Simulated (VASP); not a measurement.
# CrAuS2 (R-3m) in VASP: a series of runs

The runs below take CrAuS2 through single point, with PBEsol+U.

All numbers are computed with VASP 6.6.1; they aren't measurements. Logs are shortened: lines on timing, memory, paths and dates and some standing lists are left out, and cuts for length are marked.

**1. The structure**

The structure is trigonal, space group R-3m (No. 166). Conventional cell: a = 3.541 Å, b = 3.541 Å, c = 21.324 Å, α = 90.00°, β = 90.00°, γ = 120.00°. Au (site symmetry -3m) has 2 S at 2.30 Å as nearest neighbours. Around Cr (site symmetry -3m) lie 6 S at 2.40 Å. S (site symmetry 3m) has 1 Au at 2.30 Å and 3 Cr at 2.40 Å as nearest neighbours.

The cell comes from a database or a generator and needn't be the stable form of this composition.

**2. Single point, PBEsol+U, collinear spin, typed start**

File INCAR:

```
  ALGO = Normal
  EDIFF = 1E-6
  ENCUT = 520
  GGA = PS
  ISIF = 2
  ISMEAR = 0
  ISPIN = 2
  LASPH = True
  LCHARG = False
  LDAU = True
  LDAUJ = 0 0.9 0
  LDAUL = -1 2 -1
  LDAUPRINT = 1
  LDAUTYPE = 1
  LDAUU = 0 2 0
  LMAXMIX = 4
  LORBIT = 11
  LREAL = False
  LWAVE = False
  MAGMOM = 0 3 0 0
  NBANDS = 30
  NELM = 150
  PREC = Accurate
  SIGMA = 0.05
```

File KPOINTS:

```
k-points
0
Gamma
  6 6 6
```

File POSCAR:

```
CrAuS2
1.0
    1.7706211400      1.0222685900      7.1080342100
   -1.7706211400      1.0222685900      7.1080342100
    0.0000000000     -2.0445371800      7.1080342100
Au Cr S
1 1 2
Direct
    0.0000000000      0.0000000000      0.0000000000
    0.5000000000      0.5000000000      0.5000000000
    0.8923184600      0.8923184600      0.8923184600
    0.1076815400      0.1076815400      0.1076815400
```

Potentials or basis: VASP PAW PBE potentials, release 64 (Au, Cr_pv, S).

On the command line:

```
$ cat potpaw_PBE.64/Au/POTCAR potpaw_PBE.64/Cr_pv/POTCAR potpaw_PBE.64/S/POTCAR > POTCAR
$ mpirun -np 1 vasp_std > vasp.out
```

OUTCAR:

```text
EDIFF = 1E-6
   ENCUT = 520
   GGA = PS
   ISIF = 2
   ISMEAR = 0
   ISPIN = 2
   LASPH = True
   LORBIT = 11
   LREAL = False
   NELM = 150
   PREC = Accurate

 ion  position               nearest neighbor table
   1  0.000  0.000  0.000-   3 2.30   4 2.30
   2  0.500  0.500  0.500-   4 2.40   3 2.40   4 2.40   4 2.40   3 2.40   3 2.40
   3  0.892  0.892  0.892-   1 2.30   2 2.40   2 2.40   2 2.40
   4  0.108  0.108  0.108-   1 2.30   2 2.40   2 2.40   2 2.40

  LATTYP: Found a trigonal (rhomboedric) cell.
 ALAT       =     7.3962343542
 COS(alpha) =     0.8853801179

  Lattice vectors:

 A1 = (   1.7706211400,   1.0222685900,   7.1080342100)
 A2 = (  -1.7706211400,   1.0222685900,   7.1080342100)
 A3 = (   0.0000000000,  -2.0445371800,   7.1080342100)

Analysis of symmetry for initial positions (statically):
=====================================================================
 Subroutine PRICEL returns:
 Original cell was already a primitive cell.

 Routine SETGRP: Setting up the symmetry group for a
 trigonal (rhombohedral) supercell.

 Subroutine GETGRP returns: Found 12 space group operations
 (whereof 12 operations were pure point group operations)
 out of a pool of 12 trial point group operations.

The static configuration has the point symmetry D_3d.

Analysis of symmetry for dynamics (positions and initial velocities):
=====================================================================
 Subroutine PRICEL returns:
 Original cell was already a primitive cell.

 Routine SETGRP: Setting up the symmetry group for a
 trigonal (rhombohedral) supercell.

 Subroutine GETGRP returns: Found 12 space group operations
 (whereof 12 operations were pure point group operations)
 out of a pool of 12 trial point group operations.

The dynamic configuration has the point symmetry D_3d.

Analysis of structural, dynamic, and magnetic symmetry:
=====================================================================
 Subroutine PRICEL returns:
 Original cell was already a primitive cell.

 Routine SETGRP: Setting up the symmetry group for a
 trigonal (rhombohedral) supercell.

 Subroutine GETGRP returns: Found 12 space group operations
 (whereof 12 operations were pure point group operations)
 out of a pool of 12 trial point group operations.

The overall configuration has the point symmetry D_3d.

 Subroutine INISYM returns: Found 12 space group operations
 (whereof 12 operations are pure point group operations),
 and found     1 'primitive' translations

----------------------------------------------------------------------------------------

                                     Primitive cell

  volume of cell :      77.1954

  direct lattice vectors                    reciprocal lattice vectors
     1.770621140  1.022268590  7.108034210     0.282386779  0.163036083  0.046895291
    -1.770621140  1.022268590  7.108034210    -0.282386779  0.163036083  0.046895291
     0.000000000 -2.044537180  7.108034210     0.000000000 -0.326072166  0.046895291

  length of vectors
     7.396234354  7.396234354  7.396234353     0.329427117  0.329427117  0.329427117

  position of ions in fractional coordinates (direct lattice)
     0.000000000  0.000000000  0.000000000
     0.500000000  0.500000000  0.500000000
     0.892318460  0.892318460  0.892318460
     0.107681540  0.107681540  0.107681540

  ion indices of the primitive-cell ions
   primitive index   ion index
                 1           1
                 2           2
                 3           3
                 4           4

----------------------------------------------------------------------------------------

 KPOINTS: k-points

Automatic generation of k-mesh.
 Grid dimensions read from file:
 generate k-points for:    6    6    6

 Generating k-lattice:

  Cartesian coordinates                     Fractional coordinates (reciprocal lattice)
     0.047064463  0.027172680  0.007815882     0.166666667  0.000000000  0.000000000
    -0.047064463  0.027172680  0.007815882     0.000000000  0.166666667  0.000000000
     0.000000000 -0.054345361  0.007815882     0.000000000  0.000000000  0.166666667

  Length of vectors
     0.054904520  0.054904520  0.054904520

  Shift w.r.t. Gamma in fractional coordinates (k-lattice)
     0.000000000  0.000000000  0.000000000

 Subroutine IBZKPT returns following result:
 ===========================================

 Found     32 irreducible k-points:

 Following reciprocal coordinates:
            Coordinates               Weight
  0.000000  0.000000  0.000000      1.000000
  0.166667  0.000000  0.000000      6.000000
  0.333333 -0.000000  0.000000      6.000000
  0.500000 -0.000000  0.000000      3.000000
  0.166667  0.166667  0.000000      6.000000
  0.333333  0.166667  0.000000     12.000000
[... 16 lines left out ...]
  0.500000  0.500000  0.166667      6.000000
 -0.333333  0.500000  0.166667     12.000000
 [... further k-points ...]
   k-points           NKPTS =     32   k-points in BZ     NKDIM =     32   number of bands    NBANDS=     30
   number of dos      NEDOS =    301   number of ions     NIONS =      4
   total plane-waves  NPLWV = 175616
   dimension x,y,z NGX =    56 NGY =   56 NGZ =   56
   dimension x,y,z NGXF=   112 NGYF=  112 NGZF=  112
   ions per type =               1   1   2
   NGX,Y,Z   is equivalent  to a cutoff of  12.59, 12.59, 12.59 a.u.
   NGXF,Y,Z  is equivalent  to a cutoff of  25.17, 25.17, 25.17 a.u.
 SYSTEM =  unknown system
   PREC   = accura    normal or accurate (medium, high low for compatibility)
   ISTART =      0    job   : 0-new  1-cont  2-samecut
   ICHARG =      2    charge: 1-file 2-atom 10-const
   ISPIN  =      2    spin polarized calculation?
   LNONCOLLINEAR =      F non collinear calculations
   LSORBIT =      F    spin-orbit coupling
   LASPH  =      T    aspherical Exc in radial PAW
   ENCUT  =  520.0 eV  38.22 Ry    6.18 a.u.  13.75 13.75 13.75*2*pi/ulx,y,z
   NELM   =    150;   NELMIN=  2; NELMDL= -5     # of ELM steps
   EDIFF  = 0.1E-05   stopping-criterion for ELM
   LREAL  =      F    real-space projection
   EDIFFG = 0.1E-04   stopping-criterion for IOM
   NSW    =      0    number of steps for IOM
   IBRION =     -1    ionic relax: 0-MD 1-quasi-New 2-CG
   NFREE  =      0    steps in history (QN), initial steepest desc. (CG)
   ISIF   =      2    stress and relaxation
   ISYM   =      2    0-nonsym 1-usesym 2-fastsym
   POTIM  = 0.5000    time-step for ionic-motion
   TEBEG  =    0.0;   TEEND  =   0.0 temperature during run
   PSTRESS=    0.0 pullay stress
   NELECT =      35.0000    total number of electrons
   NUPDOWN=      -1.0000    fix difference up-down
   EMIN   =  10.00;   EMAX   =-10.00  energy-range for DOS
   EFERMI =   0.00;   METHOD = LEGACY
   ISMEAR =     0;   SIGMA  =   0.05  broadening in eV -4-tet -1-fermi 0-gaus
   EFERMI_NEDOS =   21; number of points for ismear=-14 and -15
   IALGO  =     38    algorithm
   IMIX   =      4    mixing-type and parameters
     AMIX     =   0.40;   BMIX     =  1.00
     AMIX_MAG =   1.60;   BMIX_MAG =  1.00
  volume/ion in A,a.u.               =      19.30       130.24
  Fermi-wavevector in a.u.,A,eV,Ry     =   1.257671  2.376654 21.520829  1.581736
  Thomas-Fermi vector in A             =   2.391318
   LORBIT       =     11    0 simple, 1 ext, 2 COOP (PROOUT), +10 PAW based schemes
 LDA+U is selected, type is set to LDAUTYPE =  1
   angular momentum for each species LDAUL =    -1    2   -1
   U (eV)           for each species LDAUU =   0.0  2.0  0.0
   J (eV)           for each species LDAUJ =   0.0  0.9  0.0
   GGA     = PS    functional components
   LHFCALC =     F    Hartree Fock is set to
   AEXX    =    0.0000 exact exchange contribution
   IVDW    =     0    specifies the selected vdW correction
   LEPSILON=     F    determine dielectric tensor
   LRPA    =     F    only Hartree local field effects (RPA)
 spin polarized calculation
 Gauss-broadening in eV      SIGMA  =   0.05
  energy-cutoff  :      520.00
  volume of cell :       77.20
 maximum number of plane-waves:      2118
   NGX = 27   NGY = 27   NGZ = 27

atom =   2  type =  2  l = 2

 onsite density matrix

spin component  1

  0.7372  0.0000  0.0000  0.2366 -0.0000
  0.0000  0.5319 -0.0000  0.0000  0.2366
  0.0000 -0.0000  0.8920 -0.0000 -0.0000
  0.2366  0.0000 -0.0000  0.5319 -0.0000
 -0.0000  0.2366 -0.0000 -0.0000  0.7372

spin component  2

  0.1172  0.0000  0.0000 -0.1037 -0.0000
  0.0000  0.2021  0.0000  0.0000 -0.1037
  0.0000  0.0000  0.0279  0.0000 -0.0000
 -0.1037  0.0000  0.0000  0.2021 -0.0000
 -0.0000 -0.1037 -0.0000 -0.0000  0.1172

 occupancies and eigenvectors

  o =  0.0279  v =  0.0000  0.0000  0.0000  0.0000  0.0000  0.0000 -0.0000 -1.0000 -0.0000 -0.0000      0.0000  0.0000  0.0000  0.0000  0.0000  0.0000  0.0000  0.0000  0.0000  0.0000
  o =  0.0476  v =  0.0000  0.0000  0.0000  0.0000  0.0000  0.0000  0.5572 -0.0000  0.0000  0.8304      0.0000  0.0000  0.0000  0.0000  0.0000  0.0000  0.0000  0.0000  0.0000  0.0000
  o =  0.0476  v =  0.0000  0.0000  0.0000  0.0000  0.0000 -0.8304  0.0000  0.0000 -0.5572 -0.0000      0.0000  0.0000  0.0000  0.0000  0.0000  0.0000  0.0000  0.0000  0.0000  0.0000
  o =  0.2717  v =  0.0000  0.0000  0.0000  0.0000  0.0000  0.0000 -0.8304 -0.0000 -0.0000  0.5572      0.0000  0.0000  0.0000  0.0000  0.0000  0.0000  0.0000  0.0000  0.0000  0.0000
  o =  0.2717  v =  0.0000  0.0000  0.0000  0.0000  0.0000 -0.5572  0.0000 -0.0000  0.8304  0.0000      0.0000  0.0000  0.0000  0.0000  0.0000  0.0000  0.0000  0.0000  0.0000  0.0000
  o =  0.3767  v =  0.0000  0.8361 -0.0000  0.0000 -0.5486  0.0000  0.0000  0.0000  0.0000  0.0000      0.0000  0.0000  0.0000  0.0000  0.0000  0.0000  0.0000  0.0000  0.0000  0.0000
  o =  0.3767  v = -0.5486  0.0000  0.0000  0.8361 -0.0000  0.0000  0.0000  0.0000  0.0000  0.0000      0.0000  0.0000  0.0000  0.0000  0.0000  0.0000  0.0000  0.0000  0.0000  0.0000
  o =  0.8920  v =  0.0000 -0.0000 -1.0000  0.0000 -0.0000  0.0000  0.0000  0.0000  0.0000  0.0000      0.0000  0.0000  0.0000  0.0000  0.0000  0.0000  0.0000  0.0000  0.0000  0.0000
  o =  0.8925  v =  0.0000  0.5486 -0.0000  0.0000  0.8361  0.0000  0.0000  0.0000  0.0000  0.0000      0.0000  0.0000  0.0000  0.0000  0.0000  0.0000  0.0000  0.0000  0.0000  0.0000
  o =  0.8925  v = -0.8361  0.0000 -0.0000 -0.5486  0.0000  0.0000  0.0000  0.0000  0.0000  0.0000      0.0000  0.0000  0.0000  0.0000  0.0000  0.0000  0.0000  0.0000  0.0000  0.0000

 number of electron      34.9999995 magnetization       2.9999742

 Free energy of the ion-electron system (eV)
  ---------------------------------------------------
  ext. energy  EPLUGINS =         0.00000000
  ---------------------------------------------------
  free energy    TOTEN  =       -24.33797993 eV

  energy without entropy =      -24.33797993  energy(sigma->0) =      -24.33797993

 E-fermi :   5.7138     XC(G=0): -10.5849

 val. band max:        5.3591381884   @ k =   0.5000   0.5000   0.5000
 cond. band min:       6.2112168370   @ k =   0.0000   0.0000   0.0000
 fundamental gap:      0.8520786486
 Fermi energy:         5.7137855521

 spin component 1

 k-point     1 :       0.0000    0.0000    0.0000
  band No.  band energies     occupation
      1     -38.6761      1.00000
      2     -38.6699      1.00000
      3     -38.6699      1.00000
      4      -9.0116      1.00000
      5      -7.2711      1.00000
      6      -2.1266      1.00000
[... 1529 lines left out ...]
     28      15.0430      0.00000
     29      15.5415      0.00000

 [... further k-points ...]

 [bands above 29 left out]

------------------------ aborting loop because EDIFF is reached ----------------------------------------

  FORCE on cell =-STRESS in cart. coord.  units (eV):
  Direction    XX          YY          ZZ          XY          YZ          ZX
  --------------------------------------------------------------------------------------
  -------------------------------------------------------------------------------------
  Total       -1.2367957     -1.2367956     -1.6982449     -0.0000000      0.0000000      0.0000000
  in kB      -25.6694823    -25.6694822    -35.2467832     -0.0000000      0.0000000      0.0000000
  external PRESSURE =     -28.8619159 kB  Pullay stress =       0.0000000 kB

 VOLUME and BASIS-vectors are now :
 -----------------------------------------------------------------------------
  energy-cutoff  :      520.00
  volume of cell :       77.20
      direct lattice vectors                 reciprocal lattice vectors
     1.770621140  1.022268590  7.108034210     0.282386779  0.163036083  0.046895291
    -1.770621140  1.022268590  7.108034210    -0.282386779  0.163036083  0.046895291
     0.000000000 -2.044537180  7.108034210     0.000000000 -0.326072166  0.046895291

 POSITION                                       TOTAL-FORCE (eV/Angst)
 -----------------------------------------------------------------------------------
      0.00000      0.00000      0.00000         0.000000      0.000000      0.000000
      0.00000      0.00000     10.66205         0.000000      0.000000     -0.000000
      0.00000      0.00000     19.02789         0.000000     -0.000000     -0.093266
      0.00000      0.00000      2.29621         0.000000      0.000000      0.093266
 -----------------------------------------------------------------------------------
    total drift:                               -0.000000     -0.000000      0.000000

  FREE ENERGIE OF THE ION-ELECTRON SYSTEM (eV)
  ---------------------------------------------------
  free  energy   TOTEN  =       -24.3379799263 eV

  energy  without entropy=      -24.3379799263  energy(sigma->0) =      -24.33797993

 total charge

# of ion       s       p       d       tot
------------------------------------------
    1        0.624   0.277   8.766   9.667
    2        0.289   6.297   4.069  10.656
    3        1.312   2.395   0.000   3.708
    4        1.312   2.395   0.000   3.708
--------------------------------------------------
tot          3.539  11.365  12.835  27.739

 magnetization (x)

# of ion       s       p       d       tot
------------------------------------------
    1        0.017   0.008  -0.007   0.018
    2        0.034   0.037   2.756   2.827
    3       -0.003  -0.032   0.000  -0.036
    4       -0.003  -0.032   0.000  -0.036
--------------------------------------------------
tot          0.045  -0.020   2.749   2.774
```

Run time: 8.6 min. Hardware: 1 thread of Intel Xeon Platinum 8375C at 2.90GHz (Ice Lake), shared host; peak memory 0.59 GiB.

Results:

```
Free energy                                           : -24.3380 eV
Pressure                                              : -2.9 GPa
Largest force                                         : 0.093 eV/Å
Band gap on the k mesh                                : 0.85 eV, indirect (least direct gap 1.58 eV)
Net moment                                            : 3.00 μB per cell
Site moments                                          : Au +0.02; Cr +2.83; S -0.04 μB
Valence electrons inside the program's atomic spheres : Au 9.67; Cr 10.66; S 3.71
```

Forces on the atoms (eV/Å):
```
Au   0.000  0.000  0.000
Cr   0.000  0.000  0.000
S    0.000  0.000 -0.093
S    0.000  0.000  0.093
```

Stress tensor (GPa, compression positive):
```
-2.57  0.00  0.00
 0.00 -2.57  0.00
 0.00  0.00 -3.52
```

Eigenvalues of the final occupation matrices:
```
    site  spin  trace               eigenvalues
site 2 d     1   3.43  0.38 0.38 0.89 0.89 0.89
site 2 d     2   0.67  0.03 0.05 0.05 0.27 0.27
```

Caveat: the PAW data sets were made with another functional, which shifts forces and pressure a little; spin-orbit coupling is left out, which moves the levels of the heavy elements; a cell with one magnetic atom can't hold antiferromagnetic order, which such compounds often take. The state reached can hang on the start; a lower one may exist.

**3. Single point, PBEsol+U, collinear spin, twin_end start**

File INCAR:

```
PREC     = Accurate       # precision mode
ENCUT    = 520            # plane-wave cutoff, eV
EDIFF    = 1E-6           # SCF threshold, eV
ISMEAR   = 0              # smearing method
SIGMA    = 0.05           # smearing width, eV
LREAL    = False          # projectors in reciprocal space
LASPH    = True           # aspherical terms in the spheres
NELM     = 150            # most SCF steps
ALGO     = Normal         # electronic algorithm
ISIF     = 2              # what is computed and relaxed
LWAVE    = False          # write WAVECAR
LCHARG   = False          # write CHGCAR
ISPIN    = 2              # spin polarisation
MAGMOM   = -0.05 2.48 -0.1 -0.1 # initial moments
LORBIT   = 11             # projections on sites
NUPDOWN  = 2.25           # fixed moment
LMAXMIX  = 4              # l up to which the mixer works
LDAU     = True           # DFT+U
LDAUTYPE = 1            
LDAUL    = -1 2 -1        # shell
LDAUU    = 0 2 0          # U, eV
LDAUJ    = 0 0.9 0      
LDAUPRINT= 1            
GGA      = PS             # functional
NBANDS   = 30             # bands
```

File KPOINTS:

```
regular mesh
0
Gamma
  6 6 6
```

POSCAR is that of step 2.

Potentials or basis: VASP PAW PBE potentials, release 64 (Au, Cr_pv, S).

On the command line:

```
$ cat potpaw_PBE.64/Au/POTCAR potpaw_PBE.64/Cr_pv/POTCAR potpaw_PBE.64/S/POTCAR > POTCAR
$ mpirun -np 1 vasp_std > vasp.out
```

Wall time 9.1 min (1 thread of Intel Xeon Platinum 8375C at 2.90GHz (Ice Lake), shared host); peak memory 0.61 GiB.

It converged, with:

```
Free energy                                           : -23.7734 eV
Pressure                                              : -5.3 GPa
Largest force                                         : 0.101 eV/Å
Net moment                                            : 2.25 μB per cell
Site moments                                          : Au -0.04; Cr +2.44; S -0.10 μB
Valence electrons inside the program's atomic spheres : Au 9.67; Cr 10.68; S 3.68
```

Forces in eV/Å, atoms in the order of the input:
```
Au   0.000  0.000  0.000
Cr   0.000  0.000  0.000
S    0.000  0.000 -0.101
S    0.000  0.000  0.101
```

Stress tensor (GPa, compression positive):
```
-6.77  0.00  0.00
 0.00 -6.77  0.00
 0.00  0.00 -2.44
```

Eigenvalues of the final occupation matrices:
| site | spin | trace | eigenvalues |
| --- | --- | --- | --- |
| site 2 d | 1 | 3.26 | 0.36 0.36 0.84 0.84 0.86 |
| site 2 d | 2 | 0.87 | 0.10 0.10 0.12 0.27 0.27 |

Caveat: the PAW data sets were made with another functional, which shifts forces and pressure a little; the total moment is fixed, so each spin has its own Fermi level; a cell with one magnetic atom can't hold antiferromagnetic order, which such compounds often take. The run has no spin-orbit coupling, so splittings on Au are missing.
